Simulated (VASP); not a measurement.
Here is a VASP 6.6.1 calculation.

The input INCAR:

```
PREC     = Accurate       # precision mode
ENCUT    = 520            # plane-wave cutoff, eV
EDIFF    = 1E-6           # SCF threshold, eV
ISMEAR   = 0              # smearing method
SIGMA    = 0.1            # smearing width, eV
LREAL    = F              # projectors in reciprocal space
LASPH    = T              # aspherical terms in the spheres
NELM     = 60             # most SCF steps
ALGO     = Normal         # electronic algorithm
ISIF     = 2              # what is computed and relaxed
LWAVE    = F              # write WAVECAR
LCHARG   = F              # write CHGCAR
GGA      = PS             # functional
NBANDS   = 21             # bands
```

Contents of KPOINTS:

```
regular mesh
0
Gamma
  6 6 4
```

The input POSCAR:

```
KLiClF
1.0
    3.8974377537      0.0000000000      0.0000000000
    0.0000000000      3.8974377537      0.0000000000
    0.0000000000      0.0000000000      6.5858182302
K Li F Cl
1 1 1 1
Direct
    0.5000000000      0.5000000000      0.5000000000
    0.0000000000      0.0000000000      0.0000000000
    0.5000000000      0.5000000000      0.0000000000
    0.0000000000      0.0000000000      0.5000000000
```

Potentials or basis: VASP PAW PBE potentials, release 64 (K_sv, Li_sv, F, Cl).

Launch:

```console
$ cat potpaw_PBE.64/K_sv/POTCAR potpaw_PBE.64/Li_sv/POTCAR potpaw_PBE.64/F/POTCAR potpaw_PBE.64/Cl/POTCAR > POTCAR
$ mpirun -np 1 vasp_std > vasp.out
```

Problem. What does it give for the band gap on the k mesh?

Solution. 4.11 eV, direct.

 A k mesh can miss the band edges.

The PBEsol single point behind this (4 atoms in its input) took 61 s of wall time on one MPI rank of Intel Xeon Platinum 8259CL (Skylake/Cascade Lake). The host was shared with other jobs.
